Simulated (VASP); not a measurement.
# BaNi2P2 (I4/mmm) in VASP: notebook, part 3 of 3

VASP 6.6.1. The steps go on from the part before.

## (4) Single point, PBEsol (16.59 Å³/atom)

This run uses another cell than the first one, of 16.59 Å³/atom.

The input, INCAR:

```
SYSTEM = BaNi2P2
ALGO = Normal
EDIFF = 1E-7
ENCUT = 520
GGA = PS
ISIF = 2
ISMEAR = 0
LASPH = .True.
LCHARG = .False.
LREAL = .False.
LWAVE = .False.
NBANDS = 28
NELM = 60
PREC = Accurate
SIGMA = 0.1
```

The input, KPOINTS:

```
k-points
0
Gamma
  12 12 12
  0 0 0
```

The input, POSCAR:

```
BaNi2P2
1.0
   -1.8923399532      1.8923399532      5.7916296385
    1.8923399532     -1.8923399532      5.7916296385
    1.8923399532      1.8923399532     -5.7916296385
Ba Ni P
1 2 2
Direct
    0.0000000000      0.0000000000      0.0000000000
    0.7500000000      0.2500000000      0.5000000000
    0.2500000000      0.7500000000      0.5000000000
    0.6529466205      0.6529466205      0.0000000000
    0.3470533795      0.3470533795      0.0000000000
```

Potentials or basis: VASP PAW PBE potentials, release 64 (Ba_sv, Ni, P).

On the command line:

```sh
$ cat potpaw_PBE.64/Ba_sv/POTCAR potpaw_PBE.64/Ni/POTCAR potpaw_PBE.64/P/POTCAR > POTCAR
$ mpirun -np 1 vasp_std > vasp.out
```

OUTCAR:

```text
SYSTEM = BaNi2P2
   EDIFF = 1E-7
   ENCUT = 520
   GGA = PS
   ISIF = 2
   ISMEAR = 0
   LASPH = .True.
   LREAL = .False.
   NELM = 60
   PREC = Accurate

 ion  position               nearest neighbor table
   1  0.000  0.000  0.000-   4 3.21   4 3.21   4 3.21   5 3.21   4 3.21   5 3.21   5 3.21   5 3.21
                             2 3.46   3 3.46   2 3.46   3 3.46   2 3.46   2 3.46   3 3.46   3 3.46
   2  0.750  0.250  0.500-   5 2.20   4 2.20   5 2.20   4 2.20   3 2.68   3 2.68   3 2.68   3 2.68
                             1 3.46   1 3.46   1 3.46   1 3.46
   3  0.250  0.750  0.500-   5 2.20   4 2.20   5 2.20   4 2.20   2 2.68   2 2.68   2 2.68   2 2.68
                             1 3.46   1 3.46   1 3.46   1 3.46
[... 953 lines left out ...]
  Total        3.7158871      3.7158871      3.5547199      0.0000000     -0.0000000      0.0000000
  in kB       71.7652170     71.7652170     68.6525816      0.0000000     -0.0000000      0.0000000
  external PRESSURE =      70.7276718 kB  Pullay stress =       0.0000000 kB

 VOLUME and BASIS-vectors are now :
 -----------------------------------------------------------------------------
  energy-cutoff  :      520.00
  volume of cell :       82.96
      direct lattice vectors                 reciprocal lattice vectors
    -1.892339953  1.892339953  5.791629638     0.000000000  0.264223138  0.086331487
     1.892339953 -1.892339953  5.791629638     0.264223138  0.000000000  0.086331487
     1.892339953  1.892339953 -5.791629638     0.264223138  0.264223138  0.000000000

 POSITION                                       TOTAL-FORCE (eV/Angst)
 -----------------------------------------------------------------------------------
      0.00000      0.00000      0.00000        -0.000000     -0.000000     -0.000000
      0.00000      1.89234      2.89581        -0.000000     -0.000000     -0.000000
      1.89234      0.00000      2.89581        -0.000000     -0.000000     -0.000000
      0.00000      0.00000      7.56325        -0.000000     -0.000000      0.063067
      0.00000      0.00000      4.02001         0.000000      0.000000     -0.063067
 -----------------------------------------------------------------------------------
    total drift:                                0.000000     -0.000000      0.000000

  FREE ENERGIE OF THE ION-ELECTRON SYSTEM (eV)
  ---------------------------------------------------
  free  energy   TOTEN  =       -29.9841231335 eV

  energy  without entropy=      -29.9667241087  energy(sigma->0) =      -29.97542362
```

OSZICAR:

```text
N       E                     dE             d eps       ncg     rms          rms(c)
DAV:   1     0.295857007736E+03    0.29586E+03   -0.18018E+04  9128   0.154E+03
DAV:   2    -0.632366304255E+01   -0.30218E+03   -0.28949E+03  9220   0.339E+02
DAV:   3    -0.341973192506E+02   -0.27874E+02   -0.27065E+02 10952   0.116E+02
DAV:   4    -0.354178213946E+02   -0.12205E+01   -0.12078E+01 12888   0.220E+01
DAV:   5    -0.354546348519E+02   -0.36813E-01   -0.36767E-01 12300   0.357E+00    0.274E+01
DAV:   6    -0.522241359349E+02   -0.16770E+02   -0.19879E+02 11448   0.199E+02    0.491E+01
DAV:   7    -0.319432563981E+02    0.20281E+02   -0.42060E+01 11268   0.126E+02    0.133E+01
DAV:   8    -0.298947179802E+02    0.20485E+01   -0.13557E+01 13988   0.498E+01    0.465E+00
DAV:   9    -0.300008342347E+02   -0.10612E+00   -0.18804E+00 11252   0.761E+00    0.176E+00
DAV:  10    -0.299856840560E+02    0.15150E-01   -0.10088E-01 13972   0.346E+00    0.867E-01
DAV:  11    -0.299842895728E+02    0.13945E-02   -0.20717E-02 11376   0.726E-01    0.268E-01
DAV:  12    -0.299842190890E+02    0.70484E-04   -0.10191E-03 12416   0.275E-01    0.132E-01
DAV:  13    -0.299841362177E+02    0.82871E-04   -0.24767E-04 12104   0.953E-02    0.540E-02
DAV:  14    -0.299841254788E+02    0.10739E-04   -0.50100E-05 13988   0.776E-02    0.207E-02
DAV:  15    -0.299841244477E+02    0.10311E-05   -0.65320E-06 14212   0.202E-02    0.116E-02
DAV:  16    -0.299841231838E+02    0.12639E-05   -0.17394E-06 13756   0.160E-02    0.369E-03
DAV:  17    -0.299841231335E+02    0.50321E-07   -0.53969E-07 10092   0.393E-03
   1 F= -.29984123E+02 E0= -.29975424E+02  d E =-.173990E-01
```

It took 6.8 min on 1 thread of Intel Xeon 6975P-C (Granite Rapids), shared host; peak memory 0.58 GiB.

What came out:

```
Free energy            : -29.9841 eV
Pressure               : 7.1 GPa
Largest force          : 0.063 eV/Å
Band gap on the k mesh : zero (bands 20 and 21 overlap by 1.29 eV)
```

Forces in eV/Å, atoms in the order of the input:
```
Ba   0.000  0.000  0.000
Ni   0.000  0.000  0.000
Ni   0.000  0.000  0.000
P    0.000  0.000  0.063
P    0.000  0.000 -0.063
```

Caveat: the cell stands under pressure; the PAW data sets were made with another functional, which shifts forces and pressure a little; spin-orbit coupling is left out, which moves the levels of the heavy elements. Spin polarisation is off, so any magnetic state and its effect on volume and gap are missing.

## (5) Single point, PBEsol (17.12 Å³/atom)

This run uses another cell than the first one, of 17.12 Å³/atom.

The input, INCAR:

```
SYSTEM = BaNi2P2
  PREC = Accurate
  ENCUT = 520
  EDIFF = 1E-6
  ISMEAR = 0
  SIGMA = 0.1
  LREAL = .FALSE.
  LASPH = .TRUE.
  NELM = 80
  ALGO = Normal
  ISIF = 2
  LWAVE = .FALSE.
  LCHARG = .TRUE.
  GGA = PS
  LELF = .TRUE.
  LVHAR = .TRUE.
  NBANDS = 28
```

The input, KPOINTS:

```
Automatic mesh
0
G
  12 12 12
  0 0 0
```

The input, POSCAR:

```
BaNi2P2
1.0
   -1.9115173371      1.9115173371      5.8571520383
    1.9115173371     -1.9115173371      5.8571520383
    1.9115173371      1.9115173371     -5.8571520383
Ba Ni P
1 2 2
Direct
    0.0000000000      0.0000000000      0.0000000000
    0.7500000000      0.2500000000      0.5000000000
    0.2500000000      0.7500000000      0.5000000000
    0.6549333066      0.6549333066      0.0000000000
    0.3450666934      0.3450666934      0.0000000000
```

Potentials or basis: VASP PAW PBE potentials, release 64 (Ba_sv, Ni, P).

On the command line:

```sh
$ cat potpaw_PBE.64/Ba_sv/POTCAR potpaw_PBE.64/Ni/POTCAR potpaw_PBE.64/P/POTCAR > POTCAR
$ mpirun -np 1 vasp_std > vasp.out
```

OUTCAR:

```text
SYSTEM = BaNi2P2
   PREC = Accurate
   ENCUT = 520
   EDIFF = 1E-6
   ISMEAR = 0
   LREAL = .FALSE.
   LASPH = .TRUE.
   NELM = 80
   ISIF = 2
   GGA = PS

 ion  position               nearest neighbor table
   1  0.000  0.000  0.000-   4 3.26   4 3.26   4 3.26   5 3.26   4 3.26   5 3.26   5 3.26   5 3.26
                             2 3.50   3 3.50   2 3.50   3 3.50   2 3.50   2 3.50   3 3.50   3 3.50
   2  0.750  0.250  0.500-   5 2.21   4 2.21   5 2.21   4 2.21   3 2.70   3 2.70   3 2.70   3 2.70
                             1 3.50   1 3.50   1 3.50   1 3.50
   3  0.250  0.750  0.500-   5 2.21   4 2.21   5 2.21   4 2.21   2 2.70   2 2.70   2 2.70   2 2.70
                             1 3.50   1 3.50   1 3.50   1 3.50
[... 953 lines left out ...]
  Total        2.0652793      2.0652793      1.9209061      0.0000000     -0.0000000      0.0000000
  in kB       38.6532852     38.6532852     35.9512295      0.0000000     -0.0000000      0.0000000
  external PRESSURE =      37.7526000 kB  Pullay stress =       0.0000000 kB

 VOLUME and BASIS-vectors are now :
 -----------------------------------------------------------------------------
  energy-cutoff  :      520.00
  volume of cell :       85.61
      direct lattice vectors                 reciprocal lattice vectors
    -1.911517337  1.911517337  5.857152038     0.000000000  0.261572307  0.085365720
     1.911517337 -1.911517337  5.857152038     0.261572307  0.000000000  0.085365720
     1.911517337  1.911517337 -5.857152038     0.261572307  0.261572307  0.000000000

 POSITION                                       TOTAL-FORCE (eV/Angst)
 -----------------------------------------------------------------------------------
      0.00000      0.00000      0.00000         0.000000      0.000000     -0.000000
      0.00000      1.91152      2.92858         0.000000      0.000000     -0.000000
      1.91152      0.00000      2.92858         0.000000      0.000000     -0.000000
      0.00000      0.00000      7.67209        -0.000000     -0.000000      0.051588
      0.00000      0.00000      4.04222        -0.000000     -0.000000     -0.051588
 -----------------------------------------------------------------------------------
    total drift:                                0.000000      0.000000      0.000000

  FREE ENERGIE OF THE ION-ELECTRON SYSTEM (eV)
  ---------------------------------------------------
  free  energy   TOTEN  =       -30.0750863218 eV

  energy  without entropy=      -30.0575113735  energy(sigma->0) =      -30.06629885
```

Run time: 6.3 min. Hardware: 1 thread of Intel Xeon 6975P-C (Granite Rapids), shared host; peak memory 0.59 GiB.

What came out:

- Free energy: -30.0751 eV
- Pressure: 3.8 GPa
- Largest force: 0.052 eV/Å
- Band gap on the k mesh: zero (bands 20 and 21 overlap by 1.32 eV)

Forces in eV/Å, atoms in the order of the input:
```
Ba   0.000  0.000  0.000
Ni   0.000  0.000  0.000
Ni   0.000  0.000  0.000
P    0.000  0.000  0.052
P    0.000  0.000 -0.052
```

Caveat: the cell stands under pressure; the PAW data sets were made with another functional, which shifts forces and pressure a little; spin-orbit coupling is left out, which moves the levels of the heavy elements. Spin polarisation is off, so any magnetic state and its effect on volume and gap are missing.

## (6) Overview

| cell | gap on the mesh (eV) | pressure (GPa) | largest force (eV/Å) |
| --- | --- | --- | --- |
| a = 6.242 Å, angles 145.5, 145.5, 49.6°, 5 atoms, atomic positions A | none | 15.8 | 0.09 |
| a = 6.309 Å, angles 145.5, 145.5, 49.6°, 5 atoms, atomic positions B | none | 11.1 | 0.07 |
| a = 6.380 Å, angles 145.5, 145.5, 49.6°, 5 atoms, atomic positions C | none | 7.1 | 0.06 |
| a = 6.451 Å, angles 145.5, 145.5, 49.6°, 5 atoms, atomic positions D | none | 3.8 | 0.05 |

Alike in all rows: task single point; level PBEsol; potentials or basis VASP PAW PBE potentials, release 64 (Ba_sv, Ni, P); no spin polarisation; k mesh 12 × 12 × 12; cutoff (eV) 520; smearing gaussian 0.1 eV.

Caveats: the cell stands under pressure; the PAW data sets were made with another functional, which shifts forces and pressure a little; spin-orbit coupling is left out, which moves the levels of the heavy elements.

Absolute energies hang on the potentials; compare differences alone.
